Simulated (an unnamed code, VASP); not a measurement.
**MgTe in two plane-wave programs**

Wanted: the spread between two codes on one cell, functional and k mesh. The cell comes out of the VASP series on this material, whose earlier steps may have relaxed, scaled or displaced it; both programs get it as it stands.

Main program and level: unnamed code; plane waves, with VASP 6.6.1 beside it; relaxation of cell and atoms at LDA.

### 1. Set-up

Symmetry: Fm-3m, No. 225, cubic system. Conventional cell: a = 5.843 Å, b = 5.843 Å, c = 5.843 Å, α = 90.00°, β = 90.00°, γ = 90.00°. Te has 6 Mg at 2.92 Å nearest. Nearest to Mg lie 6 Te at 2.92 Å. Farther neighbours and most contacts between anions are not listed.

Structure file:

```cif
data_structure
_symmetry_space_group_name_H-M 'P 1'
_symmetry_Int_Tables_number 1
_cell_length_a 4.1316
_cell_length_b 4.1316
_cell_length_c 4.1316
_cell_angle_alpha 60.000
_cell_angle_beta 60.000
_cell_angle_gamma 60.000
_cell_volume 49.87
loop_
_atom_site_label
_atom_site_type_symbol
_atom_site_fract_x
_atom_site_fract_y
_atom_site_fract_z
_atom_site_occupancy
Te1 Te 0.50000 0.50000 0.50000 1
Mg2 Mg 0.00000 0.00000 0.00000 1
```

### 2. The unnamed code: relaxation of cell and atoms, LDA

The unnamed code runs on its default PAW (the set named soft_2) files.

The relaxed volume is the usual yardstick between codes: its relative difference is about their pressure difference at one cell divided by the bulk modulus.

File input.yaml:

```yaml
crystal:
  lattice:
    - [0.0, 2.9214945658, 2.9214945658]
    - [2.9214945658, 0.0, 2.9214945658]
    - [2.9214945658, 2.9214945658, 0.0]
  atoms:
    - { symbol: Te, position: [0.5, 0.5, 0.5] }
    - { symbol: Mg, position: [0.0, 0.0, 0.0] }
hamiltonian:
  xc: lda
  pseudopotentials: { kind: paw }
kpoints:
  mp_grid: { grid: [6, 6, 6] }
scf:
  occupations: { method: gaussian, width: 0.03 }
relax:
  f_tol: 0.01
  max_steps: 60
  cell: { stress_tol: 0.05 }
output:
  forces: true
  stress: true
  write_density: true
  write_potential: true
  elf: true
  volumetric_format: npy
```

The run is started by

```console
$ dft run input.yaml --threads 4 --pin off --max-ram 9216MiB --backend cpu --events-out ev --progress --plain --runs-dir out
```

Numbers of over 12 decimals in the logs are rounded to 6 here.

Output:

```text
Engine: dft, aarch64-unknown-linux-gnu
Pseudopotentials: kind: paw
Pseudopotential: Te, paw, valence charge 16, recommended cutoff 420 eV (normal), Te.paw
Pseudopotential: Mg, paw, valence charge 10, recommended cutoff 420 eV (normal), Mg.paw
Functional definition: SPW92
  exchange = slater_x
  correlation = pw_c
Crystal: 2 atoms, lattice volume = 49.871 Å³
Basis set: ecut = 420 eV, 941 PW (Γ)
Bands: 17, of which v1, the nominal top of the filled ones, is band 13 counted from 1 (12 counted from 0)
Symmetry: 48 space group operations
Space group: Fm-3m (ITA 225), of the structure as read, at distance tolerance 3.7e-5 Å
k-points: 16 of 216
Non-local potential: Te, projectors of the file, l = 0: 2, l = 1: 2, l = 2: 2, l = 3: 2
Non-local potential: Mg, projectors of the file, l = 0: 3, l = 1: 2, l = 2: 1
PAW form: soft (Blöchl's): semilocal exchange-correlation on the pseudo side does not see the compensation charge
PAW frozen core: Te, regenerated for the run's functional, and the local potential with it (the file was generated under x = pbe(κ = 0.804, μ = 0.219515), c = pbe(β = 0.066725))
PAW frozen core: Mg, regenerated for the run's functional, and the local potential with it (the file was generated under x = pbe(κ = 0.804, μ = 0.219515), c = pbe(β = 0.066725))
PAW one-centre angular grid: Te, 590 points (default); XC on 64 Gauss nodes
PAW one-centre angular grid: Mg, 110 points (default); XC on 64 Gauss nodes
Initial density: superposition of atomic densities (neutral atoms: chi_scale 0, normalization atom), corrected by the library's trained network
Initial wavefunctions: pseudopotential atomic-orbital guess
Functional: x = slater, c = lda
SCF iter   1: F=—  HF=-8730.494168 eV  |F-HF|=—  |Δ(HF+E_count)|=         —  Δρ=5.45e-3  dr2=4.89e-3  ethr=1.77e-3  ⟨swp⟩=6.0  Hψ=1453  notcnv=0
preconditioner: auto → none  [insulator: Δε(μ)=0.384 eV  Ē_g=9.768 eV  σ=0.030 eV  W_gap=1.00  n_scr=14 (ndim 8)  ℏωp=14.9 eV  f_vac=0.000  D(μ)=0.00/eV (n_scr^D=0)  ε∞_Penn≈3.3]
SCF iter   2: F=—  HF=-8730.488741 eV  |F-HF|=—  |Δ(HF+E_count)|=   5.43e-3  Δρ=2.18e-3  dr2=9.17e-4  ethr=1.88e-5  ⟨swp⟩=2.0  Hψ=665  notcnv=0
SCF iter   3: F=—  HF=-8730.488442 eV  |F-HF|=—  |Δ(HF+E_count)|=   2.99e-4  Δρ=3.90e-4  dr2=8.30e-5  ethr=3.53e-6  ⟨swp⟩=2.0  Hψ=477  notcnv=0
SCF iter   4: F=—  HF=-8730.488407 eV  |F-HF|=—  |Δ(HF+E_count)|=   3.53e-5  Δρ=1.38e-4  dr2=6.07e-6  ethr=3.19e-7  ⟨swp⟩=2.0  Hψ=416  notcnv=0
SCF iter   5: F=—  HF=-8730.488407 eV  |F-HF|=—  |Δ(HF+E_count)|=   9.02e-8  Δρ=4.97e-5  dr2=8.29e-7  ethr=2.34e-8  ⟨swp⟩=1.0  Hψ=272  notcnv=0
SCF iter   6: F=-8730.488407 eV  HF=-8730.488407 eV  |F-HF|=2.53e-8  |Δ(HF+E_count)|=   1.58e-7  Δρ=9.34e-6  dr2=3.45e-8  ethr=3.85e-10  ⟨swp⟩=6.9  Hψ=1813  notcnv=0
SCF 1 converged in 6 iterations: F = -8730.488407 eV  dr2 = 3.45e-8
  greatest PAW one-centre occupation: 1.000 electrons in one spin orbital (limit 2), on the Mg atom at site 1 (counted from 0), in its partial waves of l = 0
relax step   1: F+E_penalty+E_count = -8730.48840663 eV  Δ(F+E_penalty+E_count) = +0.000e0 eV  max|allowed force component| = 7.652e-29 eV/Å  Δτ_max = 0.0000 Å  P = +0.134 GPa  Ω = 49.871 Å³  (6 SCF iters, dr2 threshold 1.00e-7 eV, accepted)
[...]
relax step   2: F+E_penalty+E_count = -8730.48842137 eV  Δ(F+E_penalty+E_count) = -1.475e-5 eV  max|allowed force component| = 3.353e-30 eV/Å  Δτ_max = 0.0000 Å  P = -0.058 GPa  Ω = 50.051 Å³  energy of the carried Pulay correction = -2.740e-5 eV  (4 SCF iters, dr2 threshold 4.47e-8 eV, accepted)
[...]
relax step   3: F+E_penalty+E_count = -8730.48843978 eV  Δ(F+E_penalty+E_count) = -1.841e-5 eV  max|allowed force component| = 9.401e-30 eV/Å  Δτ_max = 0.0000 Å  P = -0.000 GPa  Ω = 49.996 Å³  energy of the carried Pulay correction = -1.906e-5 eV  (3 SCF iters, dr2 threshold 8.53e-9 eV, accepted)
[...]
relax step   4: F+E_penalty+E_count = -8730.48846622 eV  Δ(F+E_penalty+E_count) = -2.644e-5 eV  max|allowed force component| = 7.067e-30 eV/Å  Δτ_max = 0.0000 Å  P = -0.000 GPa  Ω = 49.996 Å³  stress off target by 2.56e-4 GPa  SCF on the basis re-selected at this cell (its energy is not comparable with the rows above)  (5 SCF iters)
basis re-selected at this cell: Δ(F+E_penalty+E_count) = -2.644e-5 eV, ΔP = +0.000 GPa vs the last step (what re-selecting the basis moved, of the pressure what is left beyond the Pulay correction that the steps carried, after the strain that the cell walked since its last selection, with what the two solves' SCF thresholds leave and, on support functions, any second-order correction that the steps lacked; it is no m [...]
SCF converged after 5 iterations
Free energy (F): -8730.488466 eV
Harris-Foulkes:  -8730.488466 eV  (|F-HF|=5.46e-12)
Internal energy: -8730.488466 eV  (E = F + TS)
E sigma→0 (E₀):  -8730.488466 eV
Fermi energy:    8.271964 eV
--- Per-component energies (eV) ---
  E_band       = -589.387814
  E_kinetic    = 259.847134
  E_local      = -2732.109364  (includes V_loc(G=0)·N_el)
  E_nonlocal   = -207.950233
  E_hartree    = 1323.991584
  E_xc         = -153.756067
  E_vxc        = -143.778260  (∫ρ·V_xc dr)
  E_paw        = -4782.457521  (= ΣΔE_a)
  E_vpaw       = -413.379989  (= ΣTr[D̂ρ^β])
  E_aug_tail   = -0.000199  (compensation charges beyond the density's cutoff)
  E_ewald      = -2438.882941
  E_core_change = 0.829141  (= ΣΔE_core)
  E_smearing   = -0.000000  (= −TS)
  E_closure    = -0.000000  (closes the sum)
  Σ components = -8730.488466   (vs F -8730.488466, Δ=0.00e0)
--- Forces (eV/Å), atoms counted from 1 ---
  atom   1  Te     0.00000000    -0.00000000    -0.00000000
  atom   2  Mg    -0.00000000     0.00000000     0.00000000
  max |Σ_I F_I| component: 1.32e-29 eV/Å
--- Stress (GPa, compression-positive) ---
       -0.000256      -0.000000      -0.000000
       -0.000000      -0.000256      -0.000000
        0.000000      -0.000000      -0.000256
  P = ⅓ Tr σ = -0.0003 GPa (-0.003 kbar)
--- Band table (eV; the first three rows and the last of 16) ---
  k-point 0: bands = [... 9 lower, -3.6914, 8.0807, 8.0807, 8.0807, 10.4040, 14.0905, 14.0905, 14.0905]
  k-point 1: bands = [... 9 lower, -3.4481, 6.1830, 7.9148, 7.9148, 11.5151, 14.0995, 14.1092, 14.1092]
  k-point 2: bands = [... 9 lower, -2.8477, 3.9374, 7.6392, 7.6392, 11.4036, 12.9593, 12.9593, 14.6010]
  k-point 15: bands = [... 9 lower, -2.0465, 4.1436, 5.2514, 5.3446, 10.3998, 12.8083, 14.6513, 16.4916]
--- Relaxed structure (3 steps of the walk, 3 accepted, 1 SCFs on fresh bases) ---
  F+E_penalty+E_count = -8730.48846622 eV   max|allowed force component| = 7.067e-30 eV/Å   (the final SCF, on the basis selected at the relaxed cell)
  cell:  # Å, volume = 49.9962 Å³
    - [0, 2.923944, 2.923944]
    - [2.923944, 0, 2.923944]
    - [2.923944, 2.923944, 0]
  atoms:
    - { symbol: Te, position: [0.5, 0.5, 0.5] }
    - { symbol: Mg, position: [0, 0, 0] }
```

It took 1.2 s on 4 threads of Arm Neoverse V1, shared host; peak memory 0.32 GiB.

### 3. VASP: relaxation of cell and atoms, LDA

The same cell, functional (in two slightly different forms), mesh and smearing now go to VASP, with its own data sets and cutoff.

Lines of VASP's logs that name or quote its potential files are left out.

File INCAR:

```
SYSTEM = MgTe
PREC = Accurate
ENCUT = 450
EDIFF = 1E-06
NELM = 100
ISMEAR = 0
SIGMA = 0.03
LREAL = .FALSE.
ALGO = Normal
GGA = CA
NBANDS = 10
LORBIT = 11
LWAVE = .FALSE.
LCHARG = .FALSE.
KPAR = 4
IBRION = 2
NSW = 50
ISIF = 3
EDIFFG = -0.006
```

File POSCAR:

```
MgTe
1.0
    0.0000000000      2.9214945658      2.9214945658
    2.9214945658      0.0000000000      2.9214945658
    2.9214945658      2.9214945658      0.0000000000
Te Mg
1 1
Direct
    0.5000000000      0.5000000000      0.5000000000
    0.0000000000      0.0000000000      0.0000000000
```

File KPOINTS:

```
Automatic mesh
0
Gamma
6 6 6
0 0 0
```

The projector-augmented-wave data sets are Te and Mg (LDA family, release 64).

The run is started by

```console
$ mpirun -np 4 vasp_std
```

Output:

```text
[banner, memory and clock lines left out]
running    4 mpi-ranks, on    1 nodes
 distrk:  each k-point on    1 cores,    4 groups
 distr:  one band on    1 cores,    1 groups

 POSCAR found type information on POSCAR TeMg
 POSCAR found :  2 types and       2 ions
 LDA part: xc-table for (Slater(with rela. corr.)+CA(PZ))
 , standard interpolation
 POSCAR, INCAR and KPOINTS ok, starting setup
 FFT: planning ... GRIDC
 FFT: planning ... GRID_SOFT
 FFT: planning ... GRID
 WAVECAR not read
 entering main loop
       N       E                     dE             d eps       ncg     rms          rms(c)
DAV:   1     0.197676487950E+02    0.19768E+02   -0.29144E+03   320   0.544E+02
DAV:   2    -0.640723569437E+01   -0.26175E+02   -0.25571E+02   414   0.851E+01
DAV:   3    -0.753906463309E+01   -0.11318E+01   -0.11305E+01   402   0.198E+01
DAV:   4    -0.754947173682E+01   -0.10407E-01   -0.10407E-01   406   0.237E+00
DAV:   5    -0.754959255611E+01   -0.12082E-03   -0.12082E-03   374   0.218E-01    0.347E+00
DAV:   6    -0.736759509385E+01    0.18200E+00   -0.26515E-01   350   0.196E+00    0.228E+00
DAV:   7    -0.732387535629E+01    0.43720E-01   -0.17895E-01   366   0.164E+00    0.825E-01
DAV:   8    -0.732187591991E+01    0.19994E-02   -0.75342E-03   366   0.474E-01    0.241E-01
DAV:   9    -0.732181519289E+01    0.60727E-04   -0.33767E-04   368   0.112E-01    0.696E-02
DAV:  10    -0.732181282771E+01    0.23652E-05   -0.15066E-05   382   0.222E-02    0.331E-02
DAV:  11    -0.732181204469E+01    0.78303E-06   -0.39912E-06   374   0.905E-03
   1 F= -.73218120E+01 E0= -.73218120E+01  d E =-.732181E+01
 curvature:   0.00 expect dE= 0.000E+00 dE for cont linesearch  0.000E+00
 trial: gam= 0.00000 g(F)=  0.155E-62 g(S)=  0.145E-05 ort = 0.000E+00 (trialstep = 0.100E+01)
 search vector abs. value=  0.145E-05
 reached required accuracy - stopping structural energy minimisation
```

Hardware: 4 MPI ranks of Intel Xeon 6975P-C (Granite Rapids), shared host.

OUTCAR, selected parts (step 3):

```text
ion  position               nearest neighbor table
   1  0.500  0.500  0.500-   2 2.92   2 2.92   2 2.92   2 2.92   2 2.92   2 2.92
   2  0.000  0.000  0.000-   1 2.92   1 2.92   1 2.92   1 2.92   1 2.92   1 2.92

  LATTYP: Found a face centered cubic cell.
 ALAT       =     5.8429891316

 Subroutine GETGRP returns: Found 48 space group operations
 (whereof 48 operations were pure point group operations)

The static configuration has the point symmetry O_h .

 Found     16 irreducible k-points:

   k-points           NKPTS =     16   k-points in BZ     NKDIM =     16   number of bands    NBANDS=     10

   dimension x,y,z NGX =    30 NGY =   30 NGZ =   30
   dimension x,y,z NGXF=    60 NGYF=   60 NGZF=   60

   ENCUT  =  450.0 eV  33.07 Ry    5.75 a.u.   7.15  7.15  7.15*2*pi/ulx,y,z

   NELECT =       8.0000    total number of electrons

 k-points in reciprocal lattice and weights: Automatic mesh
   0.00000000  0.00000000  0.00000000       0.005
   0.16666667  0.00000000  0.00000000       0.037
   0.33333333  0.00000000  0.00000000       0.037
   0.50000000  0.00000000  0.00000000       0.019
   0.16666667  0.16666667  0.00000000       0.028
   0.33333333  0.16666667  0.00000000       0.111
   0.50000000  0.16666667  0.00000000       0.111
  -0.33333333  0.16666667  0.00000000       0.111
  -0.16666667  0.16666667  0.00000000       0.056
[...]
-0.33333333  0.33333333  0.16666667       0.111
  -0.33333333  0.50000000  0.16666667       0.056

 average (electrostatic) potential at core
       1 -89.1891       2 -36.9168

 E-fermi :   5.0974

 k-point     1 :       0.0000    0.0000    0.0000
  band No.  band energies     occupation
      1      -6.8081      2.00000
      2       4.9492      2.00000
      3       4.9492      2.00000
      4       4.9492      2.00000
      5       7.3206      0.00000
      6      10.8923      0.00000
      7      10.8923      0.00000
      8      10.8923      0.00000
      9      13.2209      0.00000
    ...

 k-point     2 :       0.1667    0.0000    0.0000
  band No.  band energies     occupation
      1      -6.5625      2.00000
      2       3.0478      2.00000
      3       4.7817      2.00000
      4       4.7817      2.00000
      5       8.4086      0.00000
      6      10.9214      0.00000
      7      10.9214      0.00000
      8      10.9422      0.00000
      9      11.9403      0.00000
    ...

 k-point     3 :       0.3333    0.0000    0.0000
  band No.  band energies     occupation
      1      -5.9545      2.00000
      2       0.7857      2.00000
      3       4.5038      2.00000
      4       4.5038      2.00000
      5       8.2703      0.00000
      6       9.7814      0.00000
      7       9.7814      0.00000
      8      11.4689      0.00000
      9      13.4325      0.00000
    ...

  Total        0.0044731      0.0044731      0.0044731      0.0000000      0.0000000     -0.0000000
  in kB        0.1437060      0.1437060      0.1437060      0.0000000      0.0000000     -0.0000000
  external PRESSURE =       0.1437060 kB  Pullay stress =       0.0000000 kB

  energy-cutoff  :      450.00
  volume of cell :       49.87
      direct lattice vectors                 reciprocal lattice vectors
     0.000000000  2.921494566  2.921494566    -0.171145278  0.171145278  0.171145278
     2.921494566  0.000000000  2.921494566     0.171145278 -0.171145278  0.171145278
     2.921494566  2.921494566  0.000000000     0.171145278  0.171145278 -0.171145278

 POSITION                                       TOTAL-FORCE (eV/Angst)
 -----------------------------------------------------------------------------------
      2.92149      2.92149      2.92149         0.000000     -0.000000     -0.000000
      0.00000      0.00000      0.00000        -0.000000      0.000000      0.000000
 -----------------------------------------------------------------------------------
    total drift:                               -0.000000     -0.000000      0.000000

  FREE ENERGIE OF THE ION-ELECTRON SYSTEM (eV)
  ---------------------------------------------------
  free  energy   TOTEN  =        -7.3218120447 eV

  energy  without entropy=       -7.3218120447  energy(sigma->0) =       -7.32181204

 reached required accuracy - stopping structural energy minimisation

 total charge
# of ion       s       p       d       tot
------------------------------------------
    1        1.350   2.163   0.016   3.529
    2        0.157   0.125   0.029   0.310
--------------------------------------------------
tot          1.507   2.288   0.045   3.839

[... 3 further parts left out ...]
```

CONTCAR:

```
MgTe
   1.00000000000000
     0.0000000000000000    2.9214945658000002    2.9214945658000002
     2.9214945658000002    0.0000000000000000    2.9214945658000002
     2.9214945658000002    2.9214945658000002    0.0000000000000000
  Te              Mg
     1     1
Direct
     0.5000000000000000    0.5000000000000000    0.5000000000000000
     0.0000000000000000    0.0000000000000000    0.0000000000000000
```

### 4. Differences

Known differences besides the PAW data sets themselves: the two LDA forms differ slightly; both relaxations stop at a tolerance, which leaves soft axes loose, and VASP keeps its plane-wave basis; the data sets hold 26 valence electrons in the unnamed code (default PAW (the set named soft_2) files) and 8 in VASP; the cutoff is 420 eV in the unnamed code and 450 eV in VASP; the unnamed code makes its cores anew for this functional, VASP keeps those of its LDA data sets; the unnamed code adds a Pulay correction to the stress that steers its cell, VASP none. Total energies have different zeros and are not compared.

Both answers:

| quantity | unnamed code | VASP | difference |
| --- | --- | --- | --- |
| volume (Å³) | 50.00 | 49.87 | +0.25 % |
| edge a after relaxation, in the typed setting (Å) | 4.135 | 4.132 | +0.08 % |

The walks stopped with 0.00 GPa left in the unnamed code and 0.01 GPa in VASP; each walk ends within a tolerance, so the volume difference is uncertain by about these residues over the bulk modulus, most in soft cells.

### 5. Results

```json
{"difference in volume (relaxation of cell and atoms, LDA)": "0.25 %"}
```

What this shows: The difference in volume is 0.25 % (relaxation of cell and atoms, LDA), within the 1.2 % picked in this series as the mark of a large difference, as far as the stopping tolerances let one tell. Differences of this kind measure data sets and numerical settings, not the functional's error against experiment.

[Lines on the potential files, build, host, timing and source positions are cut from VASP's logs without a mark.]

[Logs are printed without paths, hosts, clocks, repeated set-up lines and the standing remarks that a program may print on its own settings, such as how far it seeks lower states.]

[Hosts, paths, dates, database ids (printed as entryN), source tags and the programs' standing remarks are cut or masked in the printed files.]
